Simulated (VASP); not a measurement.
# LaSb (I4/mmm) in VASP: notebook

The runs below take LaSb through single point, with PBEsol.

Program: VASP 6.6.1. These are calculated values, not measurements. Logs are shortened: lines on timing, memory, paths and dates and some standing lists are left out, and cuts for length are marked.

## Step 1: The cell of the first run

The structure is tetragonal, space group I4/mmm (No. 139). The conventional cell has a = 4.589 Å, b = 4.589 Å, c = 6.533 Å, α = 90.00°, β = 90.00°, γ = 90.00°. Within 4.3 Å of La (site symmetry 4/mmm) lie 6 Sb at 3.25 to 3.27 Å. Within 4.3 Å of Sb (site symmetry 4/mmm) lie 6 La at 3.25 to 3.27 Å.

## Step 2: Single point, PBEsol

INCAR reads:

```
SYSTEM = LaSb
PREC = Accurate ; ENCUT = 500
EDIFF = 1E-6 ; ISMEAR = -1
SIGMA = 0.1 ; LREAL = .False.
LASPH = .True. ; NELM = 200
ALGO = Normal ; ISIF = 2
LWAVE = .False. ; LCHARG = .False.
GGA = PS ; NBANDS = 15
GGA_COMPAT = .False. ; LMAXMIX = 6
```

KPOINTS reads:

```
Automatic mesh
0
Gamma
  9 9 9
  0 0 0
```

POSCAR reads:

```
LaSb
1.0
    0.0000000000      3.2450000000      3.2666333333
    3.2450000000      0.0000000000      3.2666333333
    3.2450000000      3.2450000000      0.0000000000
La Sb
1 1
Direct
    0.0000000000      0.0000000000      0.0000000000
    0.5000000000      0.5000000000      0.5000000000
```

Potentials or basis: VASP PAW PBE potentials, release 64 (La, Sb).

The run is started by

```bash
$ cat potpaw_PBE.64/La/POTCAR potpaw_PBE.64/Sb/POTCAR > POTCAR
$ mpirun -np 1 vasp_std > vasp.out
```

OUTCAR:

```text
SYSTEM = LaSb
   PREC = Accurate
   ENCUT = 500
   EDIFF = 1E-6
   ISMEAR = -1
   LREAL = .False.
   LASPH = .True.
   NELM = 200
   ISIF = 2
   GGA = PS

 ion  position               nearest neighbor table
   1  0.000  0.000  0.000-   2 3.25   2 3.25   2 3.25   2 3.25   2 3.27   2 3.27
   2  0.500  0.500  0.500-   1 3.25   1 3.25   1 3.25   1 3.25   1 3.27   1 3.27

  LATTYP: Found a body centered tetragonal cell.
 ALAT       =     4.5891230099
 C/A-ratio  =     1.4236416528

  Lattice vectors:

 A1 = (  -3.2450000000,   0.0000000000,   3.2666333333)
 A2 = (   3.2450000000,   0.0000000000,   3.2666333333)
 A3 = (   0.0000000000,   3.2450000000,  -3.2666333333)

Analysis of symmetry for initial positions (statically):
=====================================================================
 Subroutine PRICEL returns:
 Original cell was already a primitive cell.

 Routine SETGRP: Setting up the symmetry group for a
 body centered tetragonal supercell.

 Subroutine GETGRP returns: Found 16 space group operations
 (whereof 16 operations were pure point group operations)
 out of a pool of 16 trial point group operations.

The static configuration has the point symmetry D_4h.

Analysis of symmetry for dynamics (positions and initial velocities):
=====================================================================
 Subroutine PRICEL returns:
 Original cell was already a primitive cell.

 Routine SETGRP: Setting up the symmetry group for a
 body centered tetragonal supercell.

 Subroutine GETGRP returns: Found 16 space group operations
 (whereof 16 operations were pure point group operations)
 out of a pool of 16 trial point group operations.

The dynamic configuration has the point symmetry D_4h.

 Subroutine INISYM returns: Found 16 space group operations
 (whereof 16 operations are pure point group operations),
 and found     1 'primitive' translations

----------------------------------------------------------------------------------------

                                     Primitive cell

  volume of cell :      68.7955

  direct lattice vectors                    reciprocal lattice vectors
     0.000000000  3.245000000  3.266633333    -0.154083205  0.154083205  0.153062786
     3.245000000  0.000000000  3.266633333     0.154083205 -0.154083205  0.153062786
     3.245000000  3.245000000  0.000000000     0.154083205  0.154083205 -0.153062786

  length of vectors
     4.604445497  4.604445497  4.589123010     0.266292104  0.266292104  0.266292104

  position of ions in fractional coordinates (direct lattice)
     0.000000000  0.000000000  0.000000000
     0.500000000  0.500000000  0.500000000

  ion indices of the primitive-cell ions
   primitive index   ion index
                 1           1
                 2           2

----------------------------------------------------------------------------------------

 KPOINTS: Automatic mesh

Automatic generation of k-mesh.
 Grid dimensions read from file:
 generate k-points for:    9    9    9

 Generating k-lattice:

  Cartesian coordinates                     Fractional coordinates (reciprocal lattice)
    -0.017120356  0.017120356  0.017006976     0.111111111  0.000000000  0.000000000
     0.017120356 -0.017120356  0.017006976     0.000000000  0.111111111  0.000000000
     0.017120356  0.017120356 -0.017006976     0.000000000  0.000000000  0.111111111

  Length of vectors
     0.029588012  0.029588012  0.029588012

  Shift w.r.t. Gamma in fractional coordinates (k-lattice)
     0.000000000  0.000000000  0.000000000

 Subroutine IBZKPT returns following result:
 ===========================================

 Found     75 irreducible k-points:

 Following reciprocal coordinates:
            Coordinates               Weight
  0.000000  0.000000  0.000000      1.000000
  0.111111  0.000000  0.000000      8.000000
  0.222222 -0.000000  0.000000      8.000000
  0.333333  0.000000  0.000000      8.000000
  0.444444 -0.000000  0.000000      8.000000
  0.111111  0.111111  0.000000      2.000000
[... 16 lines left out ...]
 -0.333333  0.333333  0.000000      4.000000
  0.444444  0.444444  0.000000      2.000000
 [... further k-points ...]
   k-points           NKPTS =     75   k-points in BZ     NKDIM =     75   number of bands    NBANDS=     15
   number of dos      NEDOS =    301   number of ions     NIONS =      2
   total plane-waves  NPLWV =  46656
   dimension x,y,z NGX =    36 NGY =   36 NGZ =   36
   dimension x,y,z NGXF=    72 NGYF=   72 NGZF=   72
   ions per type =               1   1
   NGX,Y,Z   is equivalent  to a cutoff of  13.00, 13.00, 13.04 a.u.
   NGXF,Y,Z  is equivalent  to a cutoff of  26.00, 26.00, 26.08 a.u.
 SYSTEM =  LaSb
   PREC   = accura    normal or accurate (medium, high low for compatibility)
   ISTART =      0    job   : 0-new  1-cont  2-samecut
   ICHARG =      2    charge: 1-file 2-atom 10-const
   ISPIN  =      1    spin polarized calculation?
   LNONCOLLINEAR =      F non collinear calculations
   LSORBIT =      F    spin-orbit coupling
   LASPH  =      T    aspherical Exc in radial PAW
   ENCUT  =  500.0 eV  36.75 Ry    6.06 a.u.   8.39  8.39  8.37*2*pi/ulx,y,z
   NELM   =    200;   NELMIN=  2; NELMDL= -5     # of ELM steps
   EDIFF  = 0.1E-05   stopping-criterion for ELM
   LREAL  =      F    real-space projection
   EDIFFG = 0.1E-04   stopping-criterion for IOM
   NSW    =      0    number of steps for IOM
   IBRION =     -1    ionic relax: 0-MD 1-quasi-New 2-CG
   NFREE  =      0    steps in history (QN), initial steepest desc. (CG)
   ISIF   =      2    stress and relaxation
   ISYM   =      2    0-nonsym 1-usesym 2-fastsym
   POTIM  = 0.5000    time-step for ionic-motion
   TEBEG  =    0.0;   TEEND  =   0.0 temperature during run
   PSTRESS=    0.0 pullay stress
   NELECT =      16.0000    total number of electrons
   NUPDOWN=      -1.0000    fix difference up-down
   EMIN   =  10.00;   EMAX   =-10.00  energy-range for DOS
   EFERMI =   0.00;   METHOD = LEGACY
   ISMEAR =    -1;   SIGMA  =   0.10  broadening in eV -4-tet -1-fermi 0-gaus
   EFERMI_NEDOS =   21; number of points for ismear=-14 and -15
   IALGO  =     38    algorithm
   IMIX   =      4    mixing-type and parameters
     AMIX     =   0.40;   BMIX     =  1.00
     AMIX_MAG =   1.60;   BMIX_MAG =  1.00
  volume/ion in A,a.u.               =      34.40       232.13
  Fermi-wavevector in a.u.,A,eV,Ry     =   1.006765  1.902511 13.790543  1.013576
  Thomas-Fermi vector in A             =   2.139528
   LORBIT       =      0    0 simple, 1 ext, 2 COOP (PROOUT), +10 PAW based schemes
   GGA     = PS    functional components
   LHFCALC =     F    Hartree Fock is set to
   AEXX    =    0.0000 exact exchange contribution
   IVDW    =     0    specifies the selected vdW correction
   LEPSILON=     F    determine dielectric tensor
   LRPA    =     F    only Hartree local field effects (RPA)
 non-spin polarized calculation
  energy-cutoff  :      500.00
  volume of cell :       68.80
 maximum number of plane-waves:      1807
 NGX is ok and might be reduce to    36
   NGX = 17   NGY = 17   NGZ = 17

 number of electron      16.0000000 magnetization

 Free energy of the ion-electron system (eV)
  ---------------------------------------------------
  ext. energy  EPLUGINS =         0.00000000
  ---------------------------------------------------
  free energy    TOTEN  =       -12.40865617 eV

  energy without entropy =      -12.39745385  energy(sigma->0) =      -12.40305501

 E-fermi :   6.5233     XC(G=0):  -9.5050

 val. band max:        6.4873880831   @ k =   0.3333   0.0000   0.3333
 cond. band min:       6.7194094265   @ k =   0.0000   0.0000   0.0000
 fundamental gap:      0.2320213434
 Fermi energy:         6.5232878536

 k-point     1 :       0.0000    0.0000    0.0000
  band No.  band energies     occupation
      1     -26.0072      2.00000
      2      -9.6229      2.00000
      3      -9.6229      2.00000
      4      -9.6210      2.00000
      5      -2.4291      2.00000
      6       6.7194      0.24667
      7       6.7372      0.21079
      8       6.7372      0.21079
      9       7.7223      0.00001
     10       7.7672      0.00001
     11       7.7672      0.00001
     12       8.4454      0.00000
     13       8.4817      0.00000
     14       8.5131      0.00000
     15       8.9074      0.00000

 k-point     2 :       0.1111    0.0000    0.0000
  band No.  band energies     occupation
      1     -26.0050      2.00000
      2      -9.6645      2.00000
      3      -9.6242      2.00000
      4      -9.6234      2.00000
      5      -2.2980      2.00000
      6       6.0611      1.98052
      7       6.3130      1.78229
      8       6.3258      1.75624
      9       7.8200      0.00000
     10       7.8931      0.00000
     11       7.9144      0.00000
     12       8.6271      0.00000
     13       8.6300      0.00000
     14       8.6499      0.00000
     15       8.9083      0.00000

 k-point     3 :       0.2222   -0.0000    0.0000
  band No.  band energies     occupation
      1     -25.9998      2.00000
      2      -9.7678      2.00000
      3      -9.6280      2.00000
      4      -9.6277      2.00000
      5      -1.9485      2.00000
      6       4.9376      2.00000
      7       5.6659      1.99962
      8       5.6756      1.99958
      9       7.9006      0.00000
     10       8.2102      0.00000
     11       8.2257      0.00000
     12       8.7582      0.00000
     13       8.7675      0.00000
     14       8.7769      0.00000
     15       8.9115      0.00000

 k-point     4 :       0.3333    0.0000    0.0000
  band No.  band energies     occupation
      1     -25.9937      2.00000
      2      -9.8796      2.00000
      3      -9.6332      2.00000
      4      -9.6315      2.00000
      5      -1.5058      2.00000
      6       3.9498      2.00000
      7       5.1662      2.00000
      8       5.1718      2.00000
      9       8.1031      0.00000
     10       8.5014      0.00000
     11       8.5077      0.00000
     12       8.8007      0.00000
     13       8.8061      0.00000
     14       8.8488      0.00000
     15       8.9154      0.00000
[... 307 lines left out ...]
 k-point    22 :      -0.4444    0.3333    0.0000
  band No.  band energies     occupation
      1     -25.9840      2.00000
      2      -9.8437      2.00000
      3      -9.7654      2.00000
      4      -9.6902      2.00000
      5      -1.6140      2.00000
      6       4.6392      2.00000
      7       5.0579      2.00000
      8       5.5982      1.99981
      9       7.3828      0.00037
     10       8.6598      0.00000
     11       8.6751      0.00000
     12       8.7560      0.00000
     13       8.7809      0.00000
     14       8.8633      0.00000
     15       8.9277      0.00000

 k-point    23 :      -0.3333    0.3333    0.0000
  band No.  band energies     occupation
      1     -25.9846      2.00000
      2      -9.8370      2.00000
      3      -9.7928      2.00000
      4      -9.6680      2.00000
      5      -1.4544      2.00000
      6       4.1945      2.00000
      7       5.0206      2.00000
      8       5.2353      1.99999
      9       8.0247      0.00000
     10       8.5987      0.00000
     11       8.6007      0.00000
     12       8.7359      0.00000
     13       8.7999      0.00000
     14       8.8654      0.00000
     15       8.8966      0.00000

 k-point    24 :       0.4444    0.4444    0.0000
  band No.  band energies     occupation
      1     -25.9838      2.00000
      2      -9.8574      2.00000
      3      -9.7151      2.00000
      4      -9.7151      2.00000
      5      -1.8443      2.00000
      6       4.8476      2.00000
      7       6.2340      1.89497
      8       6.2340      1.89497
      9       6.2486      1.87942
     10       8.6934      0.00000
     11       8.7274      0.00000
     12       8.7646      0.00000
     13       8.7646      0.00000
     14       8.8599      0.00000
     15       9.2461      0.00000

 [... further k-points ...]
[... 5 lines left out ...]
  --------------------------------------------------------------------------------------
  -------------------------------------------------------------------------------------
  Total       -0.4628035     -0.4628035     -0.7872043      0.0000000      0.0000000      0.0000000
  in kB      -10.7782303    -10.7782303    -18.3331993      0.0000000      0.0000000      0.0000000
  external PRESSURE =     -13.2965533 kB  Pullay stress =       0.0000000 kB

 VOLUME and BASIS-vectors are now :
 -----------------------------------------------------------------------------
  energy-cutoff  :      500.00
  volume of cell :       68.80
      direct lattice vectors                 reciprocal lattice vectors
     0.000000000  3.245000000  3.266633333    -0.154083205  0.154083205  0.153062786
     3.245000000  0.000000000  3.266633333     0.154083205 -0.154083205  0.153062786
     3.245000000  3.245000000  0.000000000     0.154083205  0.154083205 -0.153062786

 POSITION                                       TOTAL-FORCE (eV/Angst)
 -----------------------------------------------------------------------------------
      0.00000      0.00000      0.00000        -0.000000      0.000000     -0.000000
      3.24500      3.24500      3.26663         0.000000     -0.000000      0.000000
 -----------------------------------------------------------------------------------
    total drift:                                0.000000      0.000000      0.000000

  FREE ENERGIE OF THE ION-ELECTRON SYSTEM (eV)
  ---------------------------------------------------
  free  energy   TOTEN  =       -12.4086561725 eV

  energy  without entropy=      -12.3974538476  energy(sigma->0) =      -12.40305501
```

Run time: 3.1 min. Hardware: 1 thread of Intel Xeon 8259CL, shared host; peak memory 0.27 GiB.

Results:

| Quantity | Value |
| --- | --- |
| Free energy | -12.4087 eV |
| Pressure | -1.3 GPa |
| Band gap on the k mesh | zero (bands 8 and 9 overlap by 0.49 eV) |

Caveat: semilocal functionals underestimate gaps, and a narrow one can read as zero; the PAW data sets were made with another functional, which shifts forces and pressure a little; spin-orbit coupling is left out, which moves the levels of the heavy elements.

## Step 3: Single point, PBEsol

This run uses another cell than the first one, of 34.63 Å³/atom.

INCAR reads:

```
ALGO     = Normal         # electronic algorithm
EDIFF    = 1E-6           # SCF threshold, eV
ENCUT    = 500            # plane-wave cutoff, eV
GGA      = PS             # functional
GGA_COMPAT= False        
ISIF     = 2              # what is computed and relaxed
ISMEAR   = -1             # smearing method
LASPH    = True           # aspherical terms in the spheres
LCHARG   = False          # write CHGCAR
LMAXMIX  = 6              # l up to which the mixer works
LREAL    = False          # projectors in reciprocal space
LWAVE    = False          # write WAVECAR
NBANDS   = 15             # bands
NELM     = 200            # most SCF steps
PREC     = Accurate       # precision mode
SIGMA    = 0.1            # smearing width, eV
```

KPOINTS reads:

```
k-points
0
Gamma
  9 9 9
```

POSCAR reads:

```
LaSb
1.0
    0.0000000000      3.2450000000      3.2882666667
    3.2450000000      0.0000000000      3.2882666667
    3.2450000000      3.2450000000      0.0000000000
La Sb
1 1
Direct
    0.0000000000      0.0000000000      0.0000000000
    0.5000000000      0.5000000000      0.5000000000
```

Potentials or basis: VASP PAW PBE potentials, release 64 (La, Sb).

The run is started by

```bash
$ cat potpaw_PBE.64/La/POTCAR potpaw_PBE.64/Sb/POTCAR > POTCAR
$ mpirun -np 1 vasp_std > vasp.out
```

It took 2.8 min on 1 thread of Intel Xeon 8259CL, shared host; peak memory 0.28 GiB.

The run converged. Its results:

| Quantity | Value |
| --- | --- |
| Free energy | -12.4024 eV |
| Pressure | -1.6 GPa |
| Band gap on the k mesh | zero (bands 8 and 9 overlap by 0.48 eV) |

Stress tensor (GPa, compression positive):
```
-1.17  0.00  0.00
 0.00 -1.17  0.00
 0.00  0.00 -2.61
```

Levels at points of the mesh, in eV from the Fermi level:
```
           k point  band 4  band 5  band 6  band 7  band 8  band 9  band 10  band 11  band 12  band 13
(0.00, 0.00, 0.00)  -16.17   -8.94    0.18    0.21    0.21    1.17     1.26     1.26     1.89     1.96
```

Caveat: semilocal functionals underestimate gaps, and a narrow one can read as zero; the PAW data sets were made with another functional, which shifts forces and pressure a little; spin-orbit coupling is left out, which moves the levels of the heavy elements.

## Step 4: Single point, PBEsol

This run uses another cell than the first one, of 34.85 Å³/atom.

INCAR reads:

```
PREC     = Accurate       # precision mode
ENCUT    = 500            # plane-wave cutoff, eV
EDIFF    = 1E-6           # SCF threshold, eV
ISMEAR   = -1             # smearing method
SIGMA    = 0.1            # smearing width, eV
LREAL    = False          # projectors in reciprocal space
LASPH    = True           # aspherical terms in the spheres
NELM     = 200            # most SCF steps
ALGO     = Normal         # electronic algorithm
ISIF     = 2              # what is computed and relaxed
LWAVE    = False          # write WAVECAR
LCHARG   = False          # write CHGCAR
GGA      = PS             # functional
NBANDS   = 15             # bands
GGA_COMPAT= False        
LMAXMIX  = 6              # l up to which the mixer works
```

KPOINTS reads:

```
Automatic mesh
0
Gamma
  9 9 9
```

POSCAR reads:

```
LaSb
1.0
    0.0000000000      3.2450000000      3.3099000000
    3.2450000000      0.0000000000      3.3099000000
    3.2450000000      3.2450000000      0.0000000000
La Sb
1 1
Direct
    0.0000000000      0.0000000000      0.0000000000
    0.5000000000      0.5000000000      0.5000000000
```

The run is started by

```bash
$ cat potpaw_PBE.64/La/POTCAR potpaw_PBE.64/Sb/POTCAR > POTCAR
$ mpirun -np 1 vasp_std > vasp.out
```

It took 2.7 min on 1 thread of Intel Xeon 8259CL, shared host; peak memory 0.27 GiB.

The run converged. Its results:

- Free energy: -12.3939 eV
- Pressure: -1.9 GPa
- Band gap on the k mesh: zero (bands 8 and 9 overlap by 0.47 eV)

Stress tensor (GPa, compression positive):
```
-1.25  0.00  0.00
 0.00 -1.25  0.00
 0.00  0.00 -3.32
```

Levels at points of the mesh, in eV from the Fermi level:
```
           k point  band 4  band 5  band 6  band 7  band 8  band 9  band 10  band 11  band 12  band 13
(0.00, 0.00, 0.00)  -16.19   -8.93    0.16    0.21    0.21    1.14     1.27     1.27     1.85     1.95
```

Caveat: semilocal functionals underestimate gaps, and a narrow one can read as zero; the PAW data sets were made with another functional, which shifts forces and pressure a little; spin-orbit coupling is left out, which moves the levels of the heavy elements.

## Step 5: Summary

| cell | gap on the mesh (eV) | pressure (GPa) |
| --- | --- | --- |
| a = 4.604, b = 4.604, c = 4.589 Å, angles 60.1, 60.1, 59.8°, 2 atoms | none | -1.3 |
| a = 4.620, b = 4.620, c = 4.589 Å, angles 60.2, 60.2, 59.6°, 2 atoms | none | -1.6 |
| a = 4.635, b = 4.635, c = 4.589 Å, angles 60.3, 60.3, 59.3°, 2 atoms | none | -1.9 |

Alike in all rows: task single point; level PBEsol; potentials or basis VASP PAW PBE potentials, release 64 (La, Sb); no spin polarisation; k mesh 9 × 9 × 9; cutoff (eV) 500; smearing fermi-dirac 0.1 eV.

Caveats: semilocal functionals underestimate gaps, and a narrow one can read as zero; the PAW data sets were made with another functional, which shifts forces and pressure a little; spin-orbit coupling is left out, which moves the levels of the heavy elements.

Total energies depend on the potentials used, so only differences within one code and one set of settings carry meaning.

The gap in the log of VASP goes by the Fermi energy; the results here count the filled bands.